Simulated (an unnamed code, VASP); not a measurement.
# TiO2: VASP beside the unnamed code

Aim: how closely do two programs agree when they are given the same cell, functional and k mesh? The cell is taken from a series of runs on this material, whose earlier steps may have relaxed, scaled, displaced or heated it; both programs get it as it stands.

Main program and level: unnamed code; plane waves, with VASP 6.6.1 beside it; LDA.

## 1. Starting point

It takes space group C2 (No. 5, monoclinic). Conventional cell: a = 9.164 Å, b = 5.370 Å, c = 6.133 Å, α = 90.00°, β = 90.00°, γ = 90.00°. Nearest to Ti lie 4 O at 1.79 to 1.80 Å. Nearest to O lie 2 Ti at 1.79 to 1.80 Å. O has 2 Ti at 1.79 to 1.80 Å nearest. Farther neighbours and most contacts between anions are not listed.

## 2. The unnamed code: G0W0 gap, LDA

The unnamed code runs on its PAW soft_1 files.

Quasiparticle shifts depend on high empty states and on the cores, so they are the hardest test of two PAW sets.

input.yaml

```yaml
crystal:
  lattice:
    - [5.370365, 0.0, 0.0]
    - [-2.6851825, 4.5821404114, 0.0]
    - [0.0, 0.0, 6.133]
  atoms:
    - { symbol: Ti, position: [0.4617193665, 0.0, 0.3333333333] }
    - { symbol: Ti, position: [-0.000900551, 0.4588327269, 0.6673999799] }
    - { symbol: Ti, position: [0.5402667221, 0.5411672731, -0.0007333132] }
    - { symbol: O, position: [0.417997672, 0.2878169008, 0.2233768557] }
    - { symbol: O, position: [0.7137675819, 0.1249090837, 0.5564110829] }
    - { symbol: O, position: [0.8685379606, 0.5889659821, 0.8845498847] }
    - { symbol: O, position: [0.2795719785, 0.4110340179, 0.782116782] }
    - { symbol: O, position: [0.1301807712, 0.7121830992, 0.4432898109] }
    - { symbol: O, position: [0.5888584983, 0.8750909163, 0.1102555837] }
kpoints:
  mp_grid: { grid: [6, 6, 2] }
hamiltonian:
  xc: lda
  pseudopotentials: { kind: paw, paw: { folder: soft_1 }, xc_functional: pbe }
scf:
  occupations: { method: fixed }
gw:
  n_empty_bands: 559
  ecut_chi: 140
  qp_bands: [v3, c3]
  qp_kpoints: band_edges
  screening: { model: contour_deformation }
```

The run is started by

```bash
> dft run input.yaml --threads 3 --pin off --max-ram 92160MiB --backend cuda --events-out ev --progress --plain --runs-dir out --devices 1 --max-vram 13GiB
```

Numbers of over 12 decimals in the logs are rounded to 6 here.

Output:

```text
GPUs: using 1 of 1 available (devices: 1).
Engine: dft, x86_64-unknown-linux-gnu
Pseudopotentials: kind: paw
Pseudopotential: Ti, paw, valence charge 12, recommended cutoff 420 eV (normal), soft_1/Ti.paw
Pseudopotential: O, paw, valence charge 6, recommended cutoff 420 eV (normal), soft_1/O.paw
Functional definition: SPW92
  exchange = slater_x
  correlation = pw_c
device memory: the entry about to start is reckoned to put 2.2 GiB on a device that reports 46.6 GiB free (of which the cap on the GPU budget leaves the run 13.0 GiB)
GPU FFT provider: cuFFT
GPU libraries: cuBLAS 13.8.2, cuFFT 12.4.0, cuSOLVER 12.3.4
Crystal: 9 atoms, lattice volume = 150.919 Å³
Basis set: ecut = 420 eV, 2975 PW (Γ)
Bands: 45, of which v1, the nominal top of the filled ones, is band 36 counted from 1 (35 counted from 0)
Symmetry: 2 space group operations
Space group: C2 (ITA 5), of the structure as read, at distance tolerance 5.3e-5 Å
k-points: 26 of 72 (time reversal used)
Non-local potential: Ti, projectors of the file, l = 0: 3, l = 1: 2, l = 2: 3, l = 3: 1
Non-local potential: O, projectors of the file, l = 0: 2, l = 1: 2, l = 2: 1
PAW form: soft (Blöchl's): semilocal exchange-correlation on the pseudo side does not see the compensation charge
PAW frozen core: Ti, regenerated for the run's functional, and the local potential with it (the file was generated under x = pbe(κ = 0.804, μ = 0.219515), c = pbe(β = 0.066725))
PAW frozen core: O, regenerated for the run's functional, and the local potential with it (the file was generated under x = pbe(κ = 0.804, μ = 0.219515), c = pbe(β = 0.066725))
PAW one-centre angular grid: Ti, 590 points (default); XC on 64 Gauss nodes
PAW one-centre angular grid: O, 110 points (default); XC on 64 Gauss nodes
Initial density: superposition of atomic densities (chi_scale 0.1, normalization cell, long waves kept (reshape's long-wave potential 0.01 eV rms))
Initial wavefunctions: pseudopotential atomic-orbital guess
GPU buffer pool allocated for 58320 grid points (all kernels)
GPU transforms: local potential and band sums: pruned to the plane-wave sphere, on 36×36×45
Functional: x = slater, c = lda
SCF iter   1: F=—  HF=-10696.061121 eV  |F-HF|=—  |Δ(HF+E_count)|=         —  Δρ=5.39e-2  dr2=6.24e0  ethr=3.10e-3  ⟨swp⟩=4.8  Hψ=3995  notcnv=0  defer=119
preconditioner: auto → Resta (q_TF=auto, 2.412 Å⁻¹)  ε∞=5.6  [insulator: Δε(μ)=3.092 eV  Ē_g=9.789 eV  n_scr=28 (ndim 8)  ℏωp=20.9 eV  f_vac=0.077  ε∞_Penn≈5.6]
SCF iter   2: F=—  HF=-10694.465639 eV  |F-HF|=—  |Δ(HF+E_count)|=    1.60e0  Δρ=2.88e-2  dr2=1.91e0  ethr=3.10e-3  ⟨swp⟩=2.0  Hψ=2008  notcnv=0  defer=124
SCF iter   3: F=—  HF=-10693.904982 eV  |F-HF|=—  |Δ(HF+E_count)|=   5.61e-1  Δρ=1.73e-2  dr2=4.64e-1  ethr=2.65e-3  ⟨swp⟩=2.0  Hψ=1873  notcnv=0  defer=111
SCF iter   4: F=—  HF=-10693.860236 eV  |F-HF|=—  |Δ(HF+E_count)|=   4.47e-2  Δρ=1.12e-2  dr2=2.03e-1  ethr=6.45e-4  ⟨swp⟩=2.6  Hψ=2005  notcnv=0  defer=175
SCF iter   5: F=—  HF=-10693.834076 eV  |F-HF|=—  |Δ(HF+E_count)|=   2.62e-2  Δρ=3.88e-3  dr2=2.74e-2  ethr=2.83e-4  ⟨swp⟩=2.0  Hψ=1621  notcnv=0  defer=173
SCF iter   6: F=—  HF=-10693.834692 eV  |F-HF|=—  |Δ(HF+E_count)|=   6.15e-4  Δρ=7.24e-4  dr2=1.23e-3  ethr=3.80e-5  ⟨swp⟩=2.0  Hψ=1617  notcnv=0  defer=177
SCF iter   7: F=—  HF=-10693.835198 eV  |F-HF|=—  |Δ(HF+E_count)|=   5.06e-4  Δρ=5.34e-4  dr2=5.11e-4  ethr=1.71e-6  ⟨swp⟩=2.1  Hψ=1755  notcnv=0  defer=182
SCF iter   8: F=—  HF=-10693.835142 eV  |F-HF|=—  |Δ(HF+E_count)|=   5.57e-5  Δρ=9.27e-5  dr2=1.46e-5  ethr=7.10e-7  ⟨swp⟩=2.0  Hψ=1612  notcnv=0  defer=182
SCF iter   9: F=—  HF=-10693.835153 eV  |F-HF|=—  |Δ(HF+E_count)|=   1.09e-5  Δρ=7.30e-5  dr2=8.13e-6  ethr=2.03e-8  ⟨swp⟩=2.0  Hψ=1712  notcnv=0  defer=80
SCF iter  10: F=—  HF=-10693.835152 eV  |F-HF|=—  |Δ(HF+E_count)|=   7.31e-7  Δρ=2.94e-5  dr2=1.50e-6  ethr=1.13e-8  ⟨swp⟩=2.0  Hψ=1608  notcnv=0  defer=80
SCF iter  11: F=—  HF=-10693.835153 eV  |F-HF|=—  |Δ(HF+E_count)|=   2.03e-7  Δρ=1.13e-5  dr2=2.27e-7  ethr=2.09e-9  ⟨swp⟩=2.0  Hψ=1560  notcnv=0  defer=80
SCF iter  12: F=-10693.835153 eV  HF=-10693.835153 eV  |F-HF|=2.51e-9  |Δ(HF+E_count)|=   4.81e-9  Δρ=5.43e-6  dr2=5.26e-8  ethr=1.39e-10  ⟨swp⟩=11.0  Hψ=3785  notcnv=0
SCF 1 converged in 12 iterations: F = -10693.835153 eV  dr2 = 5.26e-8
  greatest PAW one-centre occupation: 0.998 electrons in one spin orbital (limit 2), on the Ti atom at site 2 (counted from 0), in its partial waves of l = 0
device memory: the entry about to start is reckoned to put 2.1 GiB (of the 2.4 GiB reckoned in all, the device holds 0.3 GiB already) on a device that reports 46.4 GiB free (of which the cap on the GPU budget leaves the run 12.8 GiB)
NSCF: frozen V_eff on 26 k-points, pencils in batches of 32, up to order 180
[...]
8    36      1.4875   -25.0786     4.3026   -20.2426  0.7150     0.9485     0.9541  root
     8    37      5.6218   -13.5340    -6.6657   -21.9928  0.7299     7.4847     7.4149  root
     8    38      5.9497   -13.7014    -6.4966   -21.9544  0.7278     7.7753     7.7060  root
     8    39      6.0336   -13.8472    -6.5116   -22.1091  0.7248     7.8545     7.7840  root
     9    34      1.5593   -25.1485     4.3616   -20.2431  0.7151     1.0097     1.0155  root
     9    35      1.5924   -25.2682     4.3615   -20.3688  0.7153     1.0489     1.0545  root
     9    36      1.6418   -25.1652     4.3635   -20.2544  0.7156     1.0887     1.0945  root
     9    37      5.4814   -13.3731    -6.6518   -21.7983  0.7294     7.3231     7.2547  root
     9    38      5.9661   -13.9688    -6.6168   -22.3776  0.7265     7.8302     7.7581  root
     9    39      6.0193   -14.0489    -6.5752   -22.4127  0.7261     7.8801     7.8079  root
    10    34      1.2421   -24.9164     4.3555   -19.9969  0.7141     0.6715     0.6781  root
    10    35      1.4505   -24.9955     4.2906   -20.1700  0.7146     0.9099     0.9156  root
    10    36      1.5081   -25.0690     4.2872   -20.2512  0.7149     0.9720     0.9775  root
    10    37      5.7367   -13.5479    -6.6175   -21.9442  0.7291     7.5852     7.5155  root
    10    38      5.8057   -13.6604    -6.5420   -21.9584  0.7270     7.6307     7.5617  root
    10    39      5.9531   -13.5842    -6.4542   -21.8025  0.7319     7.7852     7.7172  root
    11    34      1.4514   -25.1050     4.3623   -20.1937  0.7147     0.8964     0.9024  root
    11    35      1.4719   -25.1130     4.3320   -20.2416  0.7146     0.9267     0.9325  root
    11    36      1.5542   -25.1338     4.3641   -20.2192  0.7151     0.9977     1.0037  root
    11    37      5.6866   -13.5348    -6.6181   -21.9128  0.7268     7.5156     7.4465  root
    11    38      6.0988   -14.0806    -6.6869   -22.5458  0.7211     7.9515     7.8771  root
    11    39      6.1577   -14.0478    -6.5569   -22.3900  0.7263     8.0148     7.9429  root
    12    34      1.2321   -25.0125     4.3335   -20.1272  0.7138     0.6740     0.6803  root
    12    35      1.4959   -25.1603     4.3493   -20.2668  0.7150     0.9458     0.9517  root
[...]
24    38      5.8138   -13.5341    -6.5406   -21.8475  0.7308     7.6553     7.5866  root
    24    39      6.0537   -13.7262    -6.5175   -22.0098  0.7288     7.8901     7.8198  root
    25    34      1.2521   -24.9140     4.3020   -20.0697  0.7133     0.7038     0.7098  root
    25    35      1.4160   -25.1318     4.3920   -20.1795  0.7146     0.8494     0.8557  root
    25    36      1.4595   -25.2028     4.4185   -20.2191  0.7151     0.8879     0.8943  root
    25    37      6.0222   -13.7439    -6.6089   -22.0988  0.7230     7.8395     7.7681  root
    25    38      6.1848   -14.0859    -6.7053   -22.5660  0.7198     8.0340     7.9595  root
    25    39      6.3546   -13.9799    -6.6083   -22.3339  0.7195     8.1737     8.1003  root
```

The job ended after 2.4 min (1 × NVIDIA H100 80GB HBM3 (shared by up to 6 runs) with 3 threads of AMD EPYC 7R13 (Zen 3), shared host; peak memory 3.1 GiB).

[end of part 1 of 2]

[Lines on the potential files, build, host, timing and source positions are cut from VASP's logs without a mark.]

[Logs are printed without paths, hosts, clocks, repeated set-up lines and the standing remarks that a program may print on its own settings, such as how far it seeks lower states.]

[Hosts, paths, dates, database ids (printed as entryN), source tags and the programs' standing remarks are cut or masked in the printed files.]

[VASP runs that did not converge can be left out without a line of their own.]
